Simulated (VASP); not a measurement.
# BaB2Rh2 (I4/mmm) in VASP: single point with PBEsol

Aim: the single point of BaB2Rh2 with PBEsol.

Everything below comes from runs of VASP 6.6.1. Logs are shortened: lines on timing, memory, paths and dates and some standing lists are left out, and cuts for length are marked.

## 1. The cell of the first run

The structure is tetragonal, space group I4/mmm (No. 139). The conventional cell has a = 3.882 Å, b = 3.882 Å, c = 11.257 Å, α = 90.00°, β = 90.00°, γ = 90.00°. Within 4.5 Å of Ba (site symmetry 4/mmm) lie 10 B at 3.42 to 3.60 Å and 8 Rh at 3.42 Å and 4 Ba at 3.88 Å. B (site symmetry 4mm) has 4 Rh at 2.09 Å within 2.8 Å. Within 2.8 Å of Rh (site symmetry -4m2) lie 4 B at 2.09 Å and 4 Rh at 2.74 Å.

## 2. Single point, PBEsol

The input, INCAR:

```
ALGO = Fast
EDIFF = 1E-7
ENCUT = 520
GGA = PS
ISIF = 2
ISMEAR = 0
LASPH = T
LCHARG = F
LREAL = F
LWAVE = F
NBANDS = 31
NELM = 60
PREC = Accurate
SIGMA = 0.1
```

The input, KPOINTS:

```
k-points
0
Gamma
  12 12 12
```

The input, POSCAR:

```
BaB2Rh2
1.0
   -1.9409575564      1.9409575564      5.6285509567
    1.9409575564     -1.9409575564      5.6285509567
    1.9409575564      1.9409575564     -5.6285509567
Ba B Rh
1 2 2
Direct
    0.0000000000      0.0000000000      0.0000000000
    0.3194613682      0.3194613682      0.0000000000
    0.6805386318      0.6805386318      0.0000000000
    0.7500000000      0.2500000000      0.5000000000
    0.2500000000      0.7500000000      0.5000000000
```

Potentials or basis: VASP PAW PBE potentials, release 64 (Ba_sv, B, Rh_pv).

Started as:

```sh
$ cat potpaw_PBE.64/Ba_sv/POTCAR potpaw_PBE.64/B/POTCAR potpaw_PBE.64/Rh_pv/POTCAR > POTCAR
$ mpirun -np 1 vasp_std > vasp.out
```

OUTCAR:

```text
EDIFF = 1E-7
   ENCUT = 520
   GGA = PS
   ISIF = 2
   ISMEAR = 0
   LASPH = T
   LREAL = F
   NELM = 60
   PREC = Accurate

 ion  position               nearest neighbor table
   1  0.000  0.000  0.000-   2 3.42   3 3.42   3 3.42   3 3.42   3 3.42   2 3.42   2 3.42   2 3.42
                             5 3.42   4 3.42   5 3.42   4 3.42   4 3.42   4 3.42   5 3.42   5 3.42
   2  0.319  0.319  0.000-   4 2.09   5 2.09   5 2.09   4 2.09   1 3.42   1 3.42   1 3.42   1 3.42

   3  0.681  0.681  0.000-   5 2.09   4 2.09   4 2.09   5 2.09   1 3.42   1 3.42   1 3.42   1 3.42

   4  0.750  0.250  0.500-   2 2.09   3 2.09   2 2.09   3 2.09   5 2.74   5 2.74   5 2.74   5 2.74
                             1 3.42   1 3.42   1 3.42   1 3.42
   5  0.250  0.750  0.500-   2 2.09   3 2.09   2 2.09   3 2.09   4 2.74   4 2.74   4 2.74   4 2.74
                             1 3.42   1 3.42   1 3.42   1 3.42

  LATTYP: Found a body centered tetragonal cell.
 ALAT       =     3.8819151128
 C/A-ratio  =     2.8998835849

  Lattice vectors:

 A1 = (  -1.9409575564,   1.9409575564,   5.6285509567)
 A2 = (   1.9409575564,  -1.9409575564,   5.6285509567)
 A3 = (   1.9409575564,   1.9409575564,  -5.6285509567)

Analysis of symmetry for initial positions (statically):
=====================================================================
 Subroutine PRICEL returns:
 Original cell was already a primitive cell.

 Routine SETGRP: Setting up the symmetry group for a
 body centered tetragonal supercell.

 Subroutine GETGRP returns: Found 16 space group operations
 (whereof 16 operations were pure point group operations)
 out of a pool of 16 trial point group operations.

The static configuration has the point symmetry D_4h.

Analysis of symmetry for dynamics (positions and initial velocities):
=====================================================================
 Subroutine PRICEL returns:
 Original cell was already a primitive cell.

 Routine SETGRP: Setting up the symmetry group for a
 body centered tetragonal supercell.

 Subroutine GETGRP returns: Found 16 space group operations
 (whereof 16 operations were pure point group operations)
 out of a pool of 16 trial point group operations.

The dynamic configuration has the point symmetry D_4h.

 Subroutine INISYM returns: Found 16 space group operations
 (whereof 16 operations are pure point group operations),
 and found     1 'primitive' translations

----------------------------------------------------------------------------------------

                                     Primitive cell

  volume of cell :      84.8181

  direct lattice vectors                    reciprocal lattice vectors
    -1.940957556  1.940957556  5.628550957     0.000000000  0.257604809  0.088832810
     1.940957556 -1.940957556  5.628550957     0.257604809  0.000000000  0.088832810
     1.940957556  1.940957556 -5.628550957     0.257604809  0.257604809  0.000000000

  length of vectors
     6.262205549  6.262205549  6.262205549     0.272491295  0.272491295  0.364308214

  position of ions in fractional coordinates (direct lattice)
     0.000000000  0.000000000  0.000000000
     0.319461368  0.319461368  0.000000000
     0.680538632  0.680538632  0.000000000
     0.750000000  0.250000000  0.500000000
     0.250000000  0.750000000  0.500000000

  ion indices of the primitive-cell ions
   primitive index   ion index
                 1           1
                 2           2
                 3           3
                 4           4
                 5           5

----------------------------------------------------------------------------------------

 KPOINTS: k-points

Automatic generation of k-mesh.
 Grid dimensions read from file:
 generate k-points for:   12   12   12

 Generating k-lattice:

  Cartesian coordinates                     Fractional coordinates (reciprocal lattice)
     0.000000000  0.021467067  0.007402734     0.083333333  0.000000000  0.000000000
     0.021467067  0.000000000  0.007402734     0.000000000  0.083333333  0.000000000
     0.021467067  0.021467067  0.000000000     0.000000000  0.000000000  0.083333333

  Length of vectors
     0.022707608  0.022707608  0.030359018

  Shift w.r.t. Gamma in fractional coordinates (k-lattice)
     0.000000000  0.000000000  0.000000000

 Subroutine IBZKPT returns following result:
 ===========================================

 Found    163 irreducible k-points:

 Following reciprocal coordinates:
            Coordinates               Weight
  0.000000  0.000000  0.000000      1.000000
  0.083333 -0.000000  0.000000      8.000000
  0.166667  0.000000 -0.000000      8.000000
  0.250000  0.000000 -0.000000      8.000000
  0.333333 -0.000000  0.000000      8.000000
  0.416667  0.000000  0.000000      8.000000
[... 16 lines left out ...]
  0.500000  0.166667  0.000000     16.000000
 -0.416667  0.166667 -0.000000     16.000000
 [... further k-points ...]
   k-points           NKPTS =    163   k-points in BZ     NKDIM =    163   number of bands    NBANDS=     31
   number of dos      NEDOS =    301   number of ions     NIONS =      5
   total plane-waves  NPLWV = 110592
   dimension x,y,z NGX =    48 NGY =   48 NGZ =   48
   dimension x,y,z NGXF=    96 NGYF=   96 NGZF=   96
   ions per type =               1   2   2
   NGX,Y,Z   is equivalent  to a cutoff of  12.74, 12.74, 12.74 a.u.
   NGXF,Y,Z  is equivalent  to a cutoff of  25.49, 25.49, 25.49 a.u.
 SYSTEM =  unknown system
   PREC   = accura    normal or accurate (medium, high low for compatibility)
   ISTART =      0    job   : 0-new  1-cont  2-samecut
   ICHARG =      2    charge: 1-file 2-atom 10-const
   ISPIN  =      1    spin polarized calculation?
   LNONCOLLINEAR =      F non collinear calculations
   LSORBIT =      F    spin-orbit coupling
   LASPH  =      T    aspherical Exc in radial PAW
   ENCUT  =  520.0 eV  38.22 Ry    6.18 a.u.  11.64 11.64 11.64*2*pi/ulx,y,z
   NELM   =     60;   NELMIN=  2; NELMDL= -5     # of ELM steps
   EDIFF  = 0.1E-06   stopping-criterion for ELM
   LREAL  =      F    real-space projection
   EDIFFG = 0.1E-05   stopping-criterion for IOM
   NSW    =      0    number of steps for IOM
   IBRION =     -1    ionic relax: 0-MD 1-quasi-New 2-CG
   NFREE  =      0    steps in history (QN), initial steepest desc. (CG)
   ISIF   =      2    stress and relaxation
   ISYM   =      2    0-nonsym 1-usesym 2-fastsym
   POTIM  = 0.5000    time-step for ionic-motion
   TEBEG  =    0.0;   TEEND  =   0.0 temperature during run
   PSTRESS=    0.0 pullay stress
   NELECT =      46.0000    total number of electrons
   NUPDOWN=      -1.0000    fix difference up-down
   EMIN   =  10.00;   EMAX   =-10.00  energy-range for DOS
   EFERMI =   0.00;   METHOD = LEGACY
   ISMEAR =     0;   SIGMA  =   0.10  broadening in eV -4-tet -1-fermi 0-gaus
   EFERMI_NEDOS =   21; number of points for ismear=-14 and -15
   IALGO  =     68    algorithm
   IMIX   =      4    mixing-type and parameters
     AMIX     =   0.40;   BMIX     =  1.00
     AMIX_MAG =   1.60;   BMIX_MAG =  1.00
  volume/ion in A,a.u.               =      16.96       114.48
  Fermi-wavevector in a.u.,A,eV,Ry     =   1.335051  2.522881 24.250499  1.782361
  Thomas-Fermi vector in A             =   2.463785
   LORBIT       =      0    0 simple, 1 ext, 2 COOP (PROOUT), +10 PAW based schemes
   GGA     = PS    functional components
   LHFCALC =     F    Hartree Fock is set to
   AEXX    =    0.0000 exact exchange contribution
   IVDW    =     0    specifies the selected vdW correction
   LEPSILON=     F    determine dielectric tensor
   LRPA    =     F    only Hartree local field effects (RPA)
 non-spin polarized calculation
 RMM-DIIS sequential band-by-band and
 Gauss-broadening in eV      SIGMA  =   0.10
  energy-cutoff  :      520.00
  volume of cell :       84.82
 maximum number of plane-waves:      2341
   NGX = 23   NGY = 23   NGZ = 23

 number of electron      45.9999998 magnetization

 Free energy of the ion-electron system (eV)
  ---------------------------------------------------
  ext. energy  EPLUGINS =         0.00000000
  ---------------------------------------------------
  free energy    TOTEN  =       -34.92046688 eV

  energy without entropy =      -34.91374260  energy(sigma->0) =      -34.91710474

 E-fermi :   6.1642     XC(G=0): -11.1378

 val. band max:        6.1570925933   @ k =  -0.2500   0.2500   0.1667
 cond. band min:       6.1835616339   @ k =  -0.4167   0.2500   0.0000
 fundamental gap:      0.0264690406
 Fermi energy:         6.1642138962

 k-point     1 :       0.0000    0.0000    0.0000
  band No.  band energies     occupation
      1     -40.8932      2.00000
      2     -40.8932      2.00000
      3     -40.5905      2.00000
      4     -40.5905      2.00000
      5     -40.4083      2.00000
      6     -40.3380      2.00000
[... 23 lines left out ...]
     30      12.2615      0.00000
     31      12.5089      0.00000

 k-point     2 :       0.0833   -0.0000    0.0000
  band No.  band energies     occupation
      1     -40.8885      2.00000
      2     -40.8882      2.00000
      3     -40.5961      2.00000
      4     -40.5957      2.00000
      5     -40.4072      2.00000
      6     -40.3392      2.00000
[... 23 lines left out ...]
     30      12.2340      0.00000
     31      12.3169      0.00000

 k-point     3 :       0.1667    0.0000   -0.0000
  band No.  band energies     occupation
      1     -40.8746      2.00000
      2     -40.8732      2.00000
      3     -40.6125      2.00000
      4     -40.6111      2.00000
      5     -40.4037      2.00000
      6     -40.3427      2.00000
[... 703 lines left out ...]
     30      11.8540      0.00000
     31      12.0466      0.00000

 k-point    24 :      -0.4167    0.1667   -0.0000
  band No.  band energies     occupation
      1     -40.8711      2.00000
      2     -40.8041      2.00000
      3     -40.6881      2.00000
      4     -40.6196      2.00000
      5     -40.3812      2.00000
      6     -40.3654      2.00000
[... 23 lines left out ...]
     30      11.9000      0.00000
     31      12.0391      0.00000

 [... further k-points ...]

------------------------ aborting loop because EDIFF is reached ----------------------------------------

  FORCE on cell =-STRESS in cart. coord.  units (eV):
  Direction    XX          YY          ZZ          XY          YZ          ZX
  --------------------------------------------------------------------------------------
  -------------------------------------------------------------------------------------
  Total        0.1993176      0.1993176      0.4109951      0.0000000     -0.0000000      0.0000000
  in kB        3.7650221      3.7650221      7.7635171      0.0000000     -0.0000000      0.0000000
  external PRESSURE =       5.0978538 kB  Pullay stress =       0.0000000 kB

 VOLUME and BASIS-vectors are now :
 -----------------------------------------------------------------------------
  energy-cutoff  :      520.00
  volume of cell :       84.82
      direct lattice vectors                 reciprocal lattice vectors
    -1.940957556  1.940957556  5.628550957     0.000000000  0.257604809  0.088832810
     1.940957556 -1.940957556  5.628550957     0.257604809  0.000000000  0.088832810
     1.940957556  1.940957556 -5.628550957     0.257604809  0.257604809  0.000000000

 POSITION                                       TOTAL-FORCE (eV/Angst)
 -----------------------------------------------------------------------------------
      0.00000      0.00000      0.00000        -0.000000     -0.000000     -0.000000
      0.00000      0.00000      3.59621        -0.000000     -0.000000     -0.007357
      0.00000      0.00000      7.66089         0.000000      0.000000      0.007357
      0.00000      1.94096      2.81428        -0.000000     -0.000000      0.000000
      1.94096      0.00000      2.81428        -0.000000     -0.000000      0.000000
 -----------------------------------------------------------------------------------
    total drift:                                0.000000     -0.000000      0.000000

  FREE ENERGIE OF THE ION-ELECTRON SYSTEM (eV)
  ---------------------------------------------------
  free  energy   TOTEN  =       -34.9204668827 eV

  energy  without entropy=      -34.9137426041  energy(sigma->0) =      -34.91710474
```

Wall time 8.4 min (1 thread of Intel Xeon 6975P-C (Granite Rapids), shared host); peak memory 0.62 GiB.

Results:

* Free energy: -34.9205 eV
* Pressure: 0.5 GPa
* Largest force: 0.007 eV/Å
* Band gap on the k mesh: zero (bands 23 and 24 overlap by 1.00 eV)

Forces in eV/Å, atoms in the order of the input:
```
Ba   0.000  0.000  0.000
B    0.000  0.000 -0.007
B    0.000  0.000  0.007
Rh   0.000  0.000  0.000
Rh   0.000  0.000  0.000
```

Caveat: the PAW data sets were made with another functional, which shifts forces and pressure a little; spin-orbit coupling is left out, which moves the levels of the heavy elements.
